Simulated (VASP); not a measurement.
# Zr: convergence, energy difference of two geometries

Zr, P6_3/mmc (no. 194), 2 atoms in the cell. LDA, energy difference of two geometries; PAW potentials Zr_sv (LDA set). VASP 6.6.1.

Wanted: energy difference within 0.5 meV/atom.

What the run is for: energy difference; Accuracy asked: standard; Second geometry: volume scaled by 0.96.

Caution: the series after EDIFF ran at its loose choice, so their scatter is partly unfinished convergence.

The series start from Plane-wave cutoff (eV): 300; Smearing width (eV): 0.1; k-point mesh: 13 × 13 × 7; Precision mode (PREC): Accurate; Electronic threshold (eV): 1e-6; Aspherical gradient terms in the spheres (LASPH): yes; Electronic algorithm: ALGO=Normal. Each series keeps the choices made before it, and each single choice may use up half of a tolerance. Times cover all steps of a run.

## Plane-wave cutoff (eV)

| Plane-wave cutoff (eV) | Energy difference (meV/atom) | Time (s) |
|---|---|---|
| 180 | -13.16 | 11 |
| 230 | -22.84 | 12 |
| 260 | -22.74 | 18 |
| 300 | -23.28 | 20 |
| 340 | -24.27 | 22 |
| 400 | -24.34 | 26 |
| 480 | -24.46 | 32 |
| 600 (reference) | -24.45 | 63 |

Chosen: 340, the loosest value from which every tighter one stays within half of the tolerance.

## Smearing width (eV)

| Smearing width (eV) | Energy difference (meV/atom) | Time (s) |
|---|---|---|
| 0.4 | -24.18 | 27 |
| 0.3 | -23.97 | 30 |
| 0.2 | -24.15 | 30 |
| 0.15 | -24.30 | 29 |
| 0.1 | -24.27 | 22 |
| 0.05 (reference) | -24.20 | 29 |

Chosen: 0.4.

These runs use the 13 × 13 × 7 mesh, and narrower widths need denser meshes.

## k-point mesh

| k-point mesh | Energy difference (meV/atom) |
|---|---|
| 4 × 4 × 3 | -21.26 |
| 5 × 5 × 3 | -21.55 |
| 7 × 7 × 4 | -23.84 |
| 9 × 9 × 5 | -24.50 |
| 11 × 11 × 6 | -24.15 |
| 13 × 13 × 7 | -24.18 |
| 15 × 15 × 9 | -24.16 |
| 18 × 18 × 10 (reference) | -24.20 |

Chosen: 11 × 11 × 6.

## Precision mode (PREC)

| Precision mode (PREC) | Energy difference (meV/atom) | Time (s) |
|---|---|---|
| SingleN | -24.03 | 11 |
| Normal | -24.12 | 12 |
| Accurate (reference) | -24.15 | 22 |

Chosen: SingleN.

## Electronic threshold (eV)

| Electronic threshold (eV) | Energy difference (meV/atom) | Time (s) |
|---|---|---|
| 0.001 | -24.04 | 10 |
| 0.0001 | -24.04 | 11 |
| 1e-5 | -24.03 | 11 |
| 1e-6 | -24.03 | 11 |
| 1e-7 | -24.03 | 12 |
| 1e-8 (reference) | -24.03 | 15 |

Chosen: 0.001.

## Aspherical gradient terms in the spheres (LASPH)

| Aspherical gradient terms in the spheres (LASPH) | Energy difference (meV/atom) | Time (s) |
|---|---|---|
| no | -24.04 | 10 |
| yes (reference) | -24.04 | 10 |

Chosen: no.

## Electronic algorithm

| Electronic algorithm | Energy difference (meV/atom) | Time (s) |
|---|---|---|
| ALGO=Normal | -24.04 | 10 |
| ALGO=Fast | -24.08 | 10 |
| ALGO=VeryFast (reports convergence, but ends in another state) | 45.67 | 15 |
| ALGO=All ISEARCH=1 | -24.06 | 11 |
| ALGO=All ISEARCH=0 | -24.06 | 11 |
| ALGO=Damped TIME=0.4 | -25.00 | 16 |
| ALGO=Damped TIME=0.1 | -25.36 | 20 |

Chosen: ALGO=Normal; no other choice that stays within half of the tolerance saves 30 % of the time.

All of these runs have EDIFF = 0.001, as chosen above, so part of the differences may be unfinished self-consistency.

## All choices together

| Input | Energy difference (meV/atom) |
|---|---|
| the program's defaults (naive) | -20.58 |
| chosen settings | -24.04 |
| reference settings throughout | -24.33 |

The tolerance is met.

## The input

INCAR:
```
GGA = CA
ISMEAR = 1
SIGMA = 0.4
LWAVE = False
LCHARG = False
ISIF = 2
PREC = SingleN
LASPH = False
LREAL = False
ALGO = Normal
EDIFF = 0.001
NELM = 120
GGA_COMPAT = False
ENCUT = 340
```

KPOINTS:
```
Automatic mesh
0
Gamma
  11 11 6
  0 0 0
```

POSCAR.step1:
```
Zr
1.0
    3.2320000000      0.0000000000      0.0000000000
   -1.6160000000      2.7989941050      0.0000000000
    0.0000000000      0.0000000000      5.1470000000
Zr
2
Direct
    0.6666666667      0.3333333333      0.7500000000
    0.3333333333      0.6666666667      0.2500000000
```

POSCAR.step2:
```
Zr
1.0
    3.1883189697      0.0000000000      0.0000000000
   -1.5941594848      2.7611652231      0.0000000000
    0.0000000000      0.0000000000      5.0774374186
Zr
2
Direct
    0.6666666667      0.3333333333      0.7500000000
    0.3333333333      0.6666666667      0.2500000000
```

Commands (each step's output is kept before the next begins):
```
cat potpaw_LDA.64/Zr_sv/POTCAR > POTCAR
cp POSCAR.step1 POSCAR
mpirun -np 1 vasp_std > vasp.out
cp POSCAR.step2 POSCAR
mpirun -np 1 vasp_std > vasp.out
```

The chosen input took VASP 6.6.1 10 s on 1 core (Intel Xeon 6975P-C (Granite Rapids)), a shared host.

## An input that fails: too few bands

VASP's message: The number of bands is not sufficient to hold all electrons. I am sorry, but this calculation does not make sense. If you want to calculate only selected states, you need to set either EFERMI or EREF. EREF specifies around which energy states are supposed to be calculated. I found NBANDS = 11, NELECT = ….

Changes against the starting input:
```
- NELM = 120
+ NELM = 76
+ NBANDS = 11
```
